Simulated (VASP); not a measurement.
**Relaxed cell of NiSe (Sederholmite): a test of cutoff and mesh**

How far does the relaxed cell of NiSe (Sederholmite) depend on cutoff and k mesh? The starting structure is a measured crystal structure from the Crystallography Open Database. The first relaxation on each setting starts from this cell expanded by 3 % in volume.

Main program and level: VASP 6.6.1; Kohn-Sham DFT with plane waves and PAW; PBEsol.

## Step 1: The starting structure

Symmetry: P6_3/mmc, No. 194, hexagonal system. The conventional cell has a = 3.661 Å, b = 3.661 Å, c = 5.356 Å, α = 90.00°, β = 90.00°, γ = 120.00°. Nearest to Se lie 6 Ni at 2.50 Å. Nearest to Ni lie 6 Se at 2.50 Å and 2 Ni at 2.68 Å. Farther neighbours and most contacts between anions are not listed.

## Step 2: Reference relaxation

This run starts from the cell of an earlier relaxation, which isn't shown; the restart sets up the plane waves anew.

File INCAR:

```
SYSTEM = NiSe
PREC = Accurate
ENCUT = 450
EDIFF = 1E-06
NELM = 100
ISMEAR = 0
SIGMA = 0.05
LREAL = .FALSE.
ALGO = Normal
GGA = PS
NBANDS = 24
ISPIN = 2
MAGMOM = 0 0 1 -1
LASPH = .TRUE.
LMAXMIX = 4
LORBIT = 11
LWAVE = .FALSE.
LCHARG = .FALSE.
KPAR = 8
IBRION = 2
NSW = 50
ISIF = 3
EDIFFG = -0.006
```

File POSCAR:

```
NiSe
1.0
    3.6493582180      0.0000000000      0.0000000000
   -1.8246791091      3.1604369243      0.0000000000
    0.0000000000      0.0000000000      5.1117721020
Se Ni
2 2
Direct
    0.6666666667      0.3333333333      0.7500000000
    0.3333333333      0.6666666667      0.2500000000
    0.0000000000      0.0000000000      0.5000000000
    0.0000000000      0.0000000000      0.0000000000
```

File KPOINTS:

```
Automatic mesh
0
Gamma
12 12 6
0 0 0
```

Potentials, in the order of the species: Se and Ni (PBE family, release 64).

Launch:

```sh
$ mpirun -np 8 vasp_std
```

Output:

```text
[banner, memory and clock lines left out]
running    8 mpi-ranks, on    1 nodes
 distrk:  each k-point on    1 cores,    8 groups
 distr:  one band on    1 cores,    1 groups

 POSCAR found type information on POSCAR SeNi
 POSCAR found :  2 types and       4 ions
|                                                                             |
|           W    W    AA    RRRRR   N    N  II  N    N   GGGG   !!!           |
|           W    W   A  A   R    R  NN   N  II  NN   N  G    G  !!!           |
|           W    W  A    A  R    R  N N  N  II  N N  N  G       !!!           |
|           W WW W  AAAAAA  RRRRR   N  N N  II  N  N N  G  GGG   !            |
|           WW  WW  A    A  R   R   N   NN  II  N   NN  G    G                |
|           W    W  A    A  R    R  N    N  II  N    N   GGGG   !!!           |
|                                                                             |
|     For optimal performance we recommend to set                             |
|       NCORE = 2 up to number-of-cores-per-socket                            |
|     NCORE specifies how many cores store one orbital (NPAR=cpu/NCORE).      |
|     This setting can greatly improve the performance of VASP for DFT.       |
|     The default, NCORE=1 might be grossly inefficient on modern             |
|     multi-core architectures or massively parallel machines. Do your        |
|     Unfortunately you need to use the default for GW and RPA                |
|     calculations (for HF NCORE is supported but not extensively tested      |
|     yet).                                                                   |
|                                                                             |

|                                                                             |
|               ----> ADVICE to this user running VASP <----                  |
|                                                                             |
|     You enforced a specific xc type in the INCAR file but a different       |
|     [... a line on the potential file left out ...]
|     I HOPE YOU KNOW WHAT YOU ARE DOING!                                     |
|                                                                             |

 LDA part: xc-table for (Slater+PW92), standard interpolation
 POSCAR, INCAR and KPOINTS ok, starting setup
 FFT: planning ... GRIDC
 FFT: planning ... GRID_SOFT
 FFT: planning ... GRID
 WAVECAR not read
 entering main loop
       N       E                     dE             d eps       ncg     rms          rms(c)
DAV:   1     0.191922698075E+03    0.19192E+03   -0.12819E+04  7336   0.134E+03
DAV:   2    -0.823885462345E+01   -0.20016E+03   -0.18716E+03  7688   0.290E+02
DAV:   3    -0.224040040416E+02   -0.14165E+02   -0.13584E+02  9272   0.887E+01
DAV:   4    -0.227106104872E+02   -0.30661E+00   -0.30619E+00  8048   0.131E+01
DAV:   5    -0.227184246655E+02   -0.78142E-02   -0.78133E-02 10504   0.206E+00    0.160E+01
DAV:   6    -0.248719543399E+02   -0.21535E+01   -0.24340E+01  8192   0.904E+01    0.195E+01
DAV:   7    -0.211208704448E+02    0.37511E+01   -0.87529E+00  8520   0.689E+01    0.458E+00
DAV:   8    -0.211871689506E+02   -0.66299E-01   -0.96324E-01  9680   0.889E+00    0.233E+00
DAV:   9    -0.211645803702E+02    0.22589E-01   -0.70687E-02  9760   0.424E+00    0.639E-01
DAV:  10    -0.211639226685E+02    0.65770E-03   -0.77928E-03 10536   0.992E-01    0.274E-01
DAV:  11    -0.211638406605E+02    0.82008E-04   -0.18125E-03 11064   0.567E-01    0.109E-01
DAV:  12    -0.211638873701E+02   -0.46710E-04   -0.27638E-04 11368   0.361E-01    0.444E-02
DAV:  13    -0.211639070109E+02   -0.19641E-04   -0.65626E-05 10544   0.901E-02    0.296E-02
DAV:  14    -0.211639081402E+02   -0.11294E-05   -0.11436E-05 11064   0.889E-02    0.148E-02
DAV:  15    -0.211639108887E+02   -0.27484E-05   -0.54808E-06 10392   0.442E-02    0.824E-03
DAV:  16    -0.211639116176E+02   -0.72893E-06   -0.75613E-07  4344   0.224E-02
   1 F= -.21163912E+02 E0= -.21161212E+02  d E =-.211639E+02  mag=    -0.0000
 curvature:   0.00 expect dE= 0.000E+00 dE for cont linesearch  0.000E+00
 trial: gam= 0.00000 g(F)=  0.106E-47 g(S)=  0.647E-04 ort = 0.000E+00 (trialstep = 0.100E+01)
 search vector abs. value=  0.647E-04
 bond charge predicted
       N       E                     dE             d eps       ncg     rms          rms(c)
DAV:   1    -0.211647750782E+02   -0.86419E-03   -0.99303E-03  7896   0.138E+00    0.265E-01
DAV:   2    -0.211654931953E+02   -0.71812E-03   -0.94689E-03  8352   0.192E+00    0.310E-01
DAV:   3    -0.211639392267E+02    0.15540E-02   -0.35249E-03  8408   0.126E+00    0.553E-02
DAV:   4    -0.211639044415E+02    0.34785E-04   -0.23106E-04  7920   0.101E-01    0.205E-02
DAV:   5    -0.211638993250E+02    0.51165E-05   -0.93226E-06 10088   0.543E-02    0.715E-03
DAV:   6    -0.211638988822E+02    0.44279E-06   -0.31894E-06  7544   0.132E-02
   2 F= -.21163899E+02 E0= -.21161201E+02  d E =0.127354E-04  mag=     0.0000
 trial-energy change:    0.000013  1 .order    0.000000   -0.000065    0.000065
 step:   0.3647(harm=  0.4977)  dis= 0.00000  next Energy=   -21.163923 (dE=-0.112E-04)
 bond charge predicted
       N       E                     dE             d eps       ncg     rms          rms(c)
DAV:   1    -0.211642739005E+02   -0.37458E-03   -0.40201E-03  7904   0.883E-01    0.167E-01
DAV:   2    -0.211645597077E+02   -0.28581E-03   -0.37971E-03  8368   0.122E+00    0.198E-01
DAV:   3    -0.211639368536E+02    0.62285E-03   -0.14160E-03  8392   0.793E-01    0.357E-02
DAV:   4    -0.211639214024E+02    0.15451E-04   -0.88667E-05  8152   0.683E-02    0.120E-02
DAV:   5    -0.211639194842E+02    0.19182E-05   -0.27831E-06  7920   0.294E-02    0.438E-03
DAV:   6    -0.211639194342E+02    0.49949E-07   -0.14022E-06  4224   0.932E-03
   3 F= -.21163919E+02 E0= -.21161221E+02  d E =-.781665E-05  mag=    -0.0000
 curvature:  -0.23 expect dE=-0.293E-05 dE for cont linesearch -0.387E-06
 trial: gam= 0.00000 g(F)=  0.623E-46 g(S)=  0.127E-04 ort =-0.104E-04 (trialstep = 0.873E+00)
 search vector abs. value=  0.127E-04
 reached required accuracy - stopping structural energy minimisation
```

Elapsed: 49 s, on 8 MPI ranks of AMD EPYC 9R14 (Zen 4), shared host; peak memory 2.3 GiB.

Lines that name or quote the potential files are left out of all logs, and their timing lines are given in words.

Parts of OUTCAR (step 2):

```text
ion  position               nearest neighbor table
   1  0.667  0.333  0.750-   3 2.46   4 2.46   3 2.46   4 2.46   3 2.46   4 2.46
   2  0.333  0.667  0.250-   3 2.46   4 2.46   3 2.46   4 2.46   3 2.46   4 2.46
   3  0.000  0.000  0.500-   1 2.46   2 2.46   1 2.46   2 2.46   1 2.46   2 2.46   4 2.56   4 2.56

  LATTYP: Found a hexagonal cell.
 ALAT       =     3.6493582180
 C/A-ratio  =     1.4007317990

 Subroutine GETGRP returns: Found 24 space group operations
 (whereof 12 operations were pure point group operations)

The static configuration has the point symmetry D_3d.
 The point group associated with its full space group is D_6h.

 Found     76 irreducible k-points:

   k-points           NKPTS =     76   k-points in BZ     NKDIM =     76   number of bands    NBANDS=     24

   dimension x,y,z NGX =    28 NGY =   28 NGZ =   36
   dimension x,y,z NGXF=    56 NGYF=   56 NGZF=   72

   ENCUT  =  450.0 eV  33.07 Ry    5.75 a.u.   6.31  6.31  8.84*2*pi/ulx,y,z

   NELECT =      32.0000    total number of electrons

 k-points in reciprocal lattice and weights: Automatic mesh
   0.00000000  0.00000000  0.00000000       0.001
   0.08333333 -0.00000000  0.00000000       0.007
   0.16666667  0.00000000  0.00000000       0.007
   0.25000000  0.00000000  0.00000000       0.007
   0.33333333 -0.00000000  0.00000000       0.007
   0.41666667 -0.00000000  0.00000000       0.007
   0.50000000  0.00000000  0.00000000       0.003
   0.08333333  0.08333333  0.00000000       0.007
   0.16666667  0.08333333  0.00000000       0.014
[...]
0.33333333  0.25000000  0.50000000       0.014
   0.33333333  0.33333333  0.50000000       0.002

 average (electrostatic) potential at core
       1 -51.3535       2 -51.3535       3 -83.3444       4 -83.3444

 E-fermi :   7.8433

 spin component 1
 k-point     1 :       0.0000    0.0000    0.0000
  band No.  band energies     occupation
    ...
     11       6.4173      1.00000
     12       6.4173      1.00000
     13       6.5759      1.00000
     14       6.5759      1.00000
     15       7.7906      0.93215
     16       8.1374      0.00000
     17       9.4160      0.00000
     18       9.4160      0.00000
     19      10.4965      0.00000
     20      11.4847      0.00000
    ...

 k-point     2 :       0.0833   -0.0000    0.0000
  band No.  band energies     occupation
    ...
     11       6.2150      1.00000
     12       6.4727      1.00000
     13       6.5577      1.00000
     14       6.5750      1.00000
     15       7.7644      0.98721
     16       8.2852      0.00000
     17       8.9326      0.00000
     18       9.3887      0.00000
     19      11.1679      0.00000
     20      12.0226      0.00000
    ...

 k-point     3 :       0.1667    0.0000    0.0000
  band No.  band energies     occupation
    ...
     11       6.0420      1.00000
     12       6.4918      1.00000
     13       6.5241      1.00000
     14       6.5729      1.00000
     15       7.6729      1.00000
     16       8.2592      0.00000
     17       8.5635      0.00000
     18       9.3870      0.00000
     19      11.9295      0.00000
     20      13.0633      0.00000
    ...

 k-point     4 :       0.2500    0.0000    0.0000
  band No.  band energies     occupation
    ...
     12       6.3746      1.00000
     13       6.4897      1.00000
     14       6.5717      1.00000
     15       7.4705      1.00000
     16       7.6502      1.00000
     17       8.7253      0.00000
     18       9.4843      0.00000
     19      12.0280      0.00000
     20      13.4477      0.00000
     21      13.8810      0.00000
    ...

 k-point     5 :       0.3333   -0.0000    0.0000
  band No.  band energies     occupation
    ...
     12       6.1915      1.00000
     13       6.4568      1.00000
     14       6.5735      1.00000
     15       7.1100      1.00000
     16       7.1964      1.00000
     17       8.7043      0.00000
     18       9.6307      0.00000
     19      11.9095      0.00000
     20      13.0368      0.00000
     21      13.3697      0.00000
    ...

 k-point     6 :       0.4167   -0.0000    0.0000
  band No.  band energies     occupation
    ...
     12       6.0693      1.00000
     13       6.4178      1.00000
     14       6.5782      1.00000
     15       6.7037      1.00000
     16       6.9612      1.00000
     17       8.6310      0.00000
     18       9.7480      0.00000
     19      11.8971      0.00000
     20      12.5123      0.00000
     21      13.2366      0.00000
    ...

  Total        0.0224407      0.0224407     -0.0064762     -0.0000000     -0.0000000      0.0000000
  in kB        0.6101513      0.6101513     -0.1760856     -0.0000000     -0.0000000      0.0000000
  external PRESSURE =       0.3480724 kB  Pullay stress =       0.0000000 kB

  energy-cutoff  :      450.00
  volume of cell :       58.93
      direct lattice vectors                 reciprocal lattice vectors
     3.648907273  0.000000000  0.000000000     0.274054648  0.158225525  0.000000000
    -1.824453637  3.160046395 -0.000000000    -0.000000000  0.316451050 -0.000000000
    -0.000000000  0.000000000  5.110388813    -0.000000000 -0.000000000  0.195679827

 POSITION                                       TOTAL-FORCE (eV/Angst)
 -----------------------------------------------------------------------------------
      1.82445      1.05335      3.83279         0.000000      0.000000      0.000000
     -0.00000      2.10670      1.27760        -0.000000     -0.000000     -0.000000
     -0.00000      0.00000      2.55519        -0.000000      0.000000      0.000000
     -1.82445      3.16005      5.11039        -0.000000      0.000000      0.000000
 -----------------------------------------------------------------------------------
    total drift:                               -0.000000      0.000000      0.000000

  FREE ENERGIE OF THE ION-ELECTRON SYSTEM (eV)
  ---------------------------------------------------
  free  energy   TOTEN  =       -21.1639194342 eV

  energy  without entropy=      -21.1585220852  energy(sigma->0) =      -21.16122076

 reached required accuracy - stopping structural energy minimisation

 total charge
# of ion       s       p       d       tot
------------------------------------------
    1        1.479   2.244   0.091   3.814
    2        1.479   2.244   0.091   3.814
    3        0.411   0.467   8.463   9.342
    4        0.411   0.467   8.463   9.342
--------------------------------------------------
tot          3.781   5.422  17.109  26.312

 magnetization (x)
# of ion       s       p       d       tot
------------------------------------------
    1        0.000   0.000   0.000   0.000
    2        0.000   0.000   0.000   0.000
    3       -0.000  -0.000   0.000   0.000
    4        0.000   0.000  -0.000  -0.000
--------------------------------------------------
tot          0.000   0.000   0.000   0.000

[... 1 further part left out ...]
```

CONTCAR:

```
NiSe
   1.00000000000000
     3.6489072734311767    0.0000000000000143    0.0000000000000000
    -1.8244536368155637    3.1600463948476922   -0.0000000000000000
    -0.0000000000000000    0.0000000000000000    5.1103888134779298
  Se              Ni
     2     2
Direct
     0.6666666667000030    0.3333333332999970    0.7500000000000000
     0.3333333332999970    0.6666666667000030    0.2500000000000000
     0.0000000000000000    0.0000000000000000    0.5000000000000000
     0.0000000000000000    1.0000000000000000    1.0000000000000000
```

The moments of the start collapse, so the state is non-magnetic; other starts or orders were not tried. The PAW data sets were made with PBE, which is usual practice but a small mismatch for other functionals. The run keeps the 24 symmetry operations of its start, so it cannot find a distortion of lower symmetry.

The reference relaxation ends at 14.732 Å³ an atom.

## Step 3: Relaxation with a cutoff of 270 eV

Against step 2 the input has ENCUT = 270. This run starts from the cell of an earlier relaxation, which isn't shown; the restart sets up the plane waves anew.

INCAR, as its differences from that of step 2:

```diff
@@ -2,3 +2,3 @@
 PREC = Accurate
-ENCUT = 450
+ENCUT = 270
 EDIFF = 1E-06
```

File POSCAR:

```
NiSe
1.0
    3.6444105175      0.0000000000      0.0000000000
   -1.8222052588      3.1561520900      0.0000000000
    0.0000000000      0.0000000000      5.1121656849
Se Ni
2 2
Direct
    0.6666666667      0.3333333333      0.7500000000
    0.3333333333      0.6666666667      0.2500000000
    0.0000000000      0.0000000000      0.5000000000
    0.0000000000      0.0000000000      0.0000000000
```

KPOINTS is that of step 2.

Launch:

```sh
$ mpirun -np 8 vasp_std
```

Output:

```text
[banner, memory and clock lines left out]
running    8 mpi-ranks, on    1 nodes
[...]
[... a notice as in an earlier step ...]

 [... a notice as in an earlier step ...]

 LDA part: xc-table for (Slater+PW92), standard interpolation
 POSCAR, INCAR and KPOINTS ok, starting setup
[...]
entering main loop
       N       E                     dE             d eps       ncg     rms          rms(c)
DAV:   1     0.143594500596E+03    0.14359E+03   -0.92097E+03  7408   0.874E+02
DAV:   2    -0.136953566886E+02   -0.15729E+03   -0.14682E+03  7928   0.232E+02
DAV:   3    -0.225669239927E+02   -0.88716E+01   -0.86486E+01  9128   0.624E+01
DAV:   4    -0.227023823724E+02   -0.13546E+00   -0.13538E+00  8152   0.837E+00
[...]
DAV:  15    -0.211597585747E+02   -0.16827E-05   -0.47077E-06  9376   0.383E-02    0.820E-03
DAV:  16    -0.211597596039E+02   -0.10292E-05   -0.74620E-07  4168   0.219E-02    0.588E-03
DAV:  17    -0.211597598724E+02   -0.26852E-06   -0.79352E-07  4024   0.274E-02
   1 F= -.21159760E+02 E0= -.21157062E+02  d E =-.211598E+02  mag=    -0.0000
[... from here on, the cycles between the ionic steps are left out ...]
   2 F= -.21159694E+02 E0= -.21157006E+02  d E =0.660741E-04  mag=    -0.0000
   3 F= -.21160772E+02 E0= -.21158079E+02  d E =-.101223E-02  mag=    -0.0000
   4 F= -.21160771E+02 E0= -.21158079E+02  d E =-.101147E-02  mag=     0.0000
   5 F= -.21160833E+02 E0= -.21158139E+02  d E =-.613917E-04  mag=    -0.0000
   6 F= -.21160850E+02 E0= -.21158155E+02  d E =-.784585E-04  mag=     0.0000
[...]
reached required accuracy - stopping structural energy minimisation
```

Elapsed: 36 s, on 8 MPI ranks; peak memory 1.5 GiB; 4.7 min of CPU time.

From OUTCAR (step 3):

```text
  Total       -0.0012672     -0.0012672     -0.0024630      0.0000000      0.0000000      0.0000000
  in kB       -0.0347264     -0.0347264     -0.0674947      0.0000000      0.0000000      0.0000000
  external PRESSURE =      -0.0456491 kB  Pullay stress =       0.0000000 kB

 POSITION                                       TOTAL-FORCE (eV/Angst)
 -----------------------------------------------------------------------------------
      1.82052      1.05108      3.81932        -0.000000     -0.000000      0.000000
     -0.00000      2.10216      1.27311         0.000000      0.000000      0.000000
     -0.00000      0.00000      2.54621        -0.000000      0.000000      0.000000
      0.00000      0.00000      0.00000        -0.000000      0.000000      0.000000
 -----------------------------------------------------------------------------------
    total drift:                               -0.000000      0.000000      0.000000

  FREE ENERGIE OF THE ION-ELECTRON SYSTEM (eV)
  ---------------------------------------------------
  free  energy   TOTEN  =       -21.1608497985 eV

  energy  without entropy=      -21.1554602950  energy(sigma->0) =      -21.15815505

 magnetization (x)
# of ion       s       p       d       tot
------------------------------------------
    1        0.000   0.000   0.000   0.000
    2        0.000   0.000   0.000   0.000
    3       -0.000  -0.000  -0.000  -0.000
    4        0.000   0.000   0.000   0.000
--------------------------------------------------
tot          0.000   0.000   0.000   0.000

[... 2 parts as in an earlier step ...]

[... 2 further parts left out ...]
[key lines of the parts left out:]
E-fermi :   7.9565
```

With a cutoff of 270 eV the cell ends at 14.617 Å³ an atom, -0.78 % from the reference.

[end of part 1 of 2]

[Lines on the potential files, build, host, timing and source positions are cut from VASP's logs without a mark.]

[Logs are printed without paths, hosts, clocks, repeated set-up lines and the standing remarks that a program may print on its own settings, such as how far it seeks lower states.]

[Hosts, paths, dates, database ids (printed as entryN), source tags and the programs' standing remarks are cut or masked in the printed files.]
